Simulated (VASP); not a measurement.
# PbO (P4/nmm) in VASP: settings compared, part 2 of 2

VASP 6.6.1.

## (5) Single point, HSE06

This run uses another cell than the first one, of 21.13 Å³/atom.

The input, POSCAR:

```
PbO
1.0
    3.9900000000      0.0000000000      0.0000000000
    0.0000000000      3.9900000000      0.0000000000
    0.0000000000      0.0000000000      5.3100000000
Pb O
2 2
Direct
    0.0000000000      0.5000000000      0.1981920904
    0.5000000000      0.0000000000      0.7453107345
    0.0000000000      0.0000000000      0.9717514124
    0.5000000000      0.5000000000      0.9717514124
```

The input, INCAR.step1:

```
SYSTEM = PbO
PREC     = Accurate       ! precision mode
ENCUT    = 520            ! plane-wave cutoff, eV
EDIFF    = 1E-5           ! SCF threshold, eV
ISMEAR   = 0              ! smearing method
SIGMA    = 0.01           ! smearing width, eV
LREAL    = .False.        ! projectors in reciprocal space
LASPH    = .True.         ! aspherical terms in the spheres
NELM     = 80             ! most SCF steps
ALGO     = Normal         ! electronic algorithm
ISIF     = 2              ! what is computed and relaxed
LWAVE    = .True.         ! write WAVECAR
LCHARG   = .False.        ! write CHGCAR
NBANDS   = 28             ! bands
GGA      = PE             ! functional
LUSENCCL = .False.
```

The input, INCAR.step2:

```
SYSTEM = PbO
PREC     = Accurate       ! precision mode
ENCUT    = 520            ! plane-wave cutoff, eV
EDIFF    = 1E-7           ! SCF threshold, eV
ISMEAR   = 0              ! smearing method
SIGMA    = 0.01           ! smearing width, eV
LREAL    = .False.        ! projectors in reciprocal space
LASPH    = .True.         ! aspherical terms in the spheres
NELM     = 80             ! most SCF steps
ALGO     = Normal         ! electronic algorithm
ISIF     = 2              ! what is computed and relaxed
LWAVE    = .False.        ! write WAVECAR
LCHARG   = .False.        ! write CHGCAR
GGA      = PE             ! functional
LHFCALC  = .True.         ! exact exchange
HFSCREEN = 0.2079         ! screening, 1/A
PRECFOCK = Normal       
NBANDS   = 28             ! bands
ISTART   = 1            
LUSENCCL = .False.
```

The input, KPOINTS:

```
Automatic mesh
0
Gamma
  4 4 3
  0 0 0
```

Potentials or basis: VASP PAW PBE potentials, release 64 (Pb_d, O).

Launch:

```console
cat potpaw_PBE.64/Pb_d/POTCAR potpaw_PBE.64/O/POTCAR > POTCAR
cp INCAR.step1 INCAR
mpirun -np 1 vasp_std > vasp.out
cp INCAR.step2 INCAR
mpirun -np 1 vasp_std > vasp.out
```

OUTCAR:

```text
SYSTEM = PbO
   PREC = Accurate
   ENCUT = 520
   EDIFF = 1E-7
   ISMEAR = 0
   LREAL = .False.
   LASPH = .True.
   NELM = 80
   ISIF = 2
   GGA = PE
   LHFCALC = .True.
   HFSCREEN = 0.2079
   PRECFOCK = Normal
   ISTART = 1

 ion  position               nearest neighbor table
   1  0.000  0.500  0.198-   3 2.33   4 2.33   3 2.33   4 2.33   2 3.71   2 3.71   2 3.71   2 3.71
                             2 4.05   2 4.05   2 4.05   2 4.05
   2  0.500  0.000  0.745-   3 2.33   4 2.33   4 2.33   3 2.33   1 3.71   1 3.71   1 3.71   1 3.71
                             1 4.05   1 4.05   1 4.05   1 4.05
   3  0.000  0.000  0.972-   2 2.33   2 2.33   1 2.33   1 2.33
   4  0.500  0.500  0.972-   2 2.33   2 2.33   1 2.33   1 2.33

  LATTYP: Found a simple tetragonal cell.
 ALAT       =     3.9900000000
 C/A-ratio  =     1.3308270677

  Lattice vectors:

 A1 = (   3.9900000000,   0.0000000000,   0.0000000000)
 A2 = (   0.0000000000,   3.9900000000,   0.0000000000)
 A3 = (   0.0000000000,   0.0000000000,   5.3100000000)

[... 172 lines left out ...]
  free energy    TOTEN  =       -26.48979990 eV

  energy without entropy =      -26.48979990  energy(sigma->0) =      -26.48979990

 E-fermi :   4.1235     XC(G=0):  -7.8400

 val. band max:        4.0366035108   @ k =   0.0000   0.0000   0.0000
 cond. band min:       6.1739782195   @ k =   0.5000   0.5000   0.0000
 fundamental gap:      2.1373747087
 Fermi energy:         4.1235206142

 k-point     1 :       0.0000    0.0000    0.0000
  band No.  band energies     occupation
      1     -16.2634      2.00000
      2     -15.6304      2.00000
      3     -13.4840      2.00000
      4     -13.4840      2.00000
      5     -13.4466      2.00000
      6     -13.4083      2.00000
[... 361 lines left out ...]
     27      14.7075      0.00000
     28      14.7075      0.00000

------------------------ aborting loop because EDIFF is reached ----------------------------------------

  FORCE on cell =-STRESS in cart. coord.  units (eV):
  Direction    XX          YY          ZZ          XY          YZ          ZX
  --------------------------------------------------------------------------------------
  -------------------------------------------------------------------------------------
  Total       -0.5515832     -0.5515832     -0.7225907      0.0000000      0.0000000     -0.0000000
  in kB      -10.4539721    -10.4539721    -13.6950198      0.0000000      0.0000000     -0.0000000
  external PRESSURE =     -11.5343214 kB  Pullay stress =       0.0000000 kB

 VOLUME and BASIS-vectors are now :
 -----------------------------------------------------------------------------
  energy-cutoff  :      520.00
  volume of cell :       84.54
      direct lattice vectors                 reciprocal lattice vectors
     3.990000000  0.000000000  0.000000000     0.250626566  0.000000000  0.000000000
     0.000000000  3.990000000  0.000000000     0.000000000  0.250626566  0.000000000
     0.000000000  0.000000000  5.310000000     0.000000000  0.000000000  0.188323917

 POSITION                                       TOTAL-FORCE (eV/Angst)
 -----------------------------------------------------------------------------------
      0.00000      1.99500      1.05240        -0.000000     -0.000000     -0.458329
      1.99500      0.00000      3.95760         0.000000     -0.000000      0.458329
      0.00000      0.00000      5.16000         0.000000     -0.000000      0.000000
      1.99500      1.99500      5.16000         0.000000      0.000000     -0.000000
 -----------------------------------------------------------------------------------
    total drift:                                0.000000      0.000000      0.000057

  FREE ENERGIE OF THE ION-ELECTRON SYSTEM (eV)
  ---------------------------------------------------
  free  energy   TOTEN  =       -26.4897999025 eV

  energy  without entropy=      -26.4897999025  energy(sigma->0) =      -26.48979990
```

OSZICAR.step1:

```text
N       E                     dE             d eps       ncg     rms          rms(c)
DAV:   1     0.462412018088E+03    0.46241E+03   -0.19450E+04   672   0.166E+03
DAV:   2     0.361359547315E+02   -0.42628E+03   -0.41041E+03   692   0.438E+02
DAV:   3    -0.232625124859E+02   -0.59398E+02   -0.57581E+02   856   0.180E+02
DAV:   4    -0.261807324312E+02   -0.29182E+01   -0.29077E+01   768   0.412E+01
DAV:   5    -0.262706341084E+02   -0.89902E-01   -0.89892E-01   776   0.787E+00    0.125E+01
DAV:   6    -0.216736742121E+02    0.45970E+01   -0.24607E+01   988   0.394E+01    0.549E+00
DAV:   7    -0.215117376054E+02    0.16194E+00   -0.29223E+00   812   0.121E+01    0.251E+00
DAV:   8    -0.214857953483E+02    0.25942E-01   -0.51443E-01   748   0.470E+00    0.771E-01
DAV:   9    -0.214776114593E+02    0.81839E-02   -0.52719E-02  1080   0.189E+00    0.287E-01
DAV:  10    -0.214791401428E+02   -0.15287E-02   -0.12453E-02   780   0.762E-01    0.102E-01
DAV:  11    -0.214789297408E+02    0.21040E-03   -0.26336E-03  1000   0.411E-01    0.695E-02
DAV:  12    -0.214788835797E+02    0.46161E-04   -0.37847E-04   936   0.187E-01    0.238E-02
DAV:  13    -0.214788810571E+02    0.25226E-05   -0.60610E-05   704   0.491E-02
   1 F= -.21478881E+02 E0= -.21478881E+02  d E =-.125253E-12
```

Wall time 3.6 min (1 × NVIDIA H100 80GB with 1 thread of AMD EPYC 7R13 (Zen 3), shared host); peak memory 1.2 GiB.

What came out:

```
Free energy            : -26.4898 eV
Pressure               : -1.2 GPa
Largest force          : 0.458 eV/Å
Band gap on the k mesh : 2.14 eV (least direct gap 2.98 eV)
```

Forces on the atoms (eV/Å):
```
Pb   0.000  0.000 -0.458
Pb   0.000  0.000  0.458
O    0.000  0.000  0.000
O    0.000  0.000  0.000
```

Stress tensor (GPa, compression positive):
```
-1.05  0.00  0.00
 0.00 -1.05  0.00
 0.00  0.00 -1.37
```

Caveat: the PAW data sets were made with another functional, which shifts forces and pressure a little; spin-orbit coupling is left out, which moves the levels of the heavy elements. A k mesh can miss the band edges.

## (6) Single point, HSE06

This run uses another cell than the first one, of 23.12 Å³/atom.

The input, POSCAR:

```
PbO
1.0
    3.9900000000      0.0000000000      0.0000000000
    0.0000000000      3.9900000000      0.0000000000
    0.0000000000      0.0000000000      5.8100000000
Pb O
2 2
Direct
    0.0000000000      0.5000000000      0.1381067126
    0.5000000000      0.0000000000      0.7241996558
    0.0000000000      0.0000000000      0.9311531842
    0.5000000000      0.5000000000      0.9311531842
```

The input, INCAR.step1:

```
SYSTEM = PbO
PREC = Accurate
ENCUT = 520
EDIFF = 1E-5
ISMEAR = 0
SIGMA = 0.01
LREAL = .False.
LASPH = .True.
NELM = 80
ALGO = Normal
ISIF = 2
LWAVE = .True.
LCHARG = .False.
NBANDS = 28
GGA = PE
LUSENCCL = .False.
```

The input, INCAR.step2:

```
SYSTEM = PbO
PREC = Accurate
ENCUT = 520
EDIFF = 1E-7
ISMEAR = 0
SIGMA = 0.01
LREAL = .False.
LASPH = .True.
NELM = 80
ALGO = Normal
ISIF = 2
LWAVE = .False.
LCHARG = .False.
GGA = PE
LHFCALC = .True.
HFSCREEN = 0.2079
PRECFOCK = Normal
NBANDS = 28
ISTART = 1
LUSENCCL = .False.
```

KPOINTS is that of step 5.

Potentials or basis: VASP PAW PBE potentials, release 64 (Pb_d, O).

Launch:

```console
cat potpaw_PBE.64/Pb_d/POTCAR potpaw_PBE.64/O/POTCAR > POTCAR
cp INCAR.step1 INCAR
mpirun -np 1 vasp_std > vasp.out
cp INCAR.step2 INCAR
mpirun -np 1 vasp_std > vasp.out
```

Wall time 3.6 min (1 × NVIDIA H100 80GB with 1 thread of AMD EPYC 7R13 (Zen 3), shared host); peak memory 1.2 GiB.

Results (log left out):

- Free energy: -26.5037 eV
- Pressure: -1.4 GPa
- Largest force: 0.346 eV/Å
- Band gap on the k mesh: 2.69 eV (least direct gap 2.74 eV)

Forces on the atoms (eV/Å):
```
Pb   0.000  0.000 -0.346
Pb   0.000  0.000  0.346
O    0.000  0.000  0.000
O    0.000  0.000  0.000
```

Stress tensor (GPa, compression positive):
```
-1.23  0.00  0.00
 0.00 -1.23  0.00
 0.00  0.00 -1.68
```

Levels at points of the mesh, in eV from the valence-band top:
```tsv
k point	band 18	band 19	band 20	band 21	band 22	band 23
(0.00, 0.00, 0.00)	-1.91	-1.91	0.00	2.74	5.22	7.02
(0.50, 0.00, 0.00)	-3.34	-1.53	-1.53	3.89	3.89	6.82
(0.50, 0.50, 0.00)	-1.78	-1.25	-1.25	2.69	2.69	6.12
```

Caveat: the PAW data sets were made with another functional, which shifts forces and pressure a little; spin-orbit coupling is left out, which moves the levels of the heavy elements.

## (7) Overview

| level | cell | grid for exact exchange (PRECFOCK) | share of exact exchange | screening parameter | gap on the mesh (eV) | pressure (GPa) | largest force (eV/Å) |
| --- | --- | --- | --- | --- | --- | --- | --- |
| PBE | a = 3.990, b = 3.990, c = 8.010 Å, 4 atoms, atomic positions A | - | - | - | 2.11 | 1.3 | 0.29 |
| HSE06+D3(BJ) | a = 3.990, b = 3.990, c = 4.560 Å, 4 atoms, atomic positions B | Normal | 0.25 | 0.2079 1/Å | 1.44 | -2.1 | 0.89 |
| HSE06 | a = 3.990, b = 3.990, c = 4.760 Å, 4 atoms, atomic positions C | Normal | 0.25 | 0.2079 1/Å | 1.58 | 0.1 | 0.74 |
| HSE06 | a = 3.990, b = 3.990, c = 5.310 Å, 4 atoms, atomic positions D | Normal | 0.25 | 0.2079 1/Å | 2.14 | -1.2 | 0.46 |
| HSE06 | a = 3.990, b = 3.990, c = 5.810 Å, 4 atoms, atomic positions E | Normal | 0.25 | 0.2079 1/Å | 2.69 | -1.4 | 0.35 |

Alike in all rows: task single point; potentials or basis VASP PAW PBE potentials, release 64 (Pb_d, O); no spin polarisation; k mesh 4 × 4 × 3; cutoff (eV) 520; smearing gaussian 0.01 eV.

Caveats: some runs use coarse meshes; spin-orbit coupling is left out, which moves the levels of the heavy elements; the PAW data sets were made with another functional, which shifts forces and pressure a little (at least some runs).

Total energies depend on the potentials used, so only differences within one code and one set of settings carry meaning.
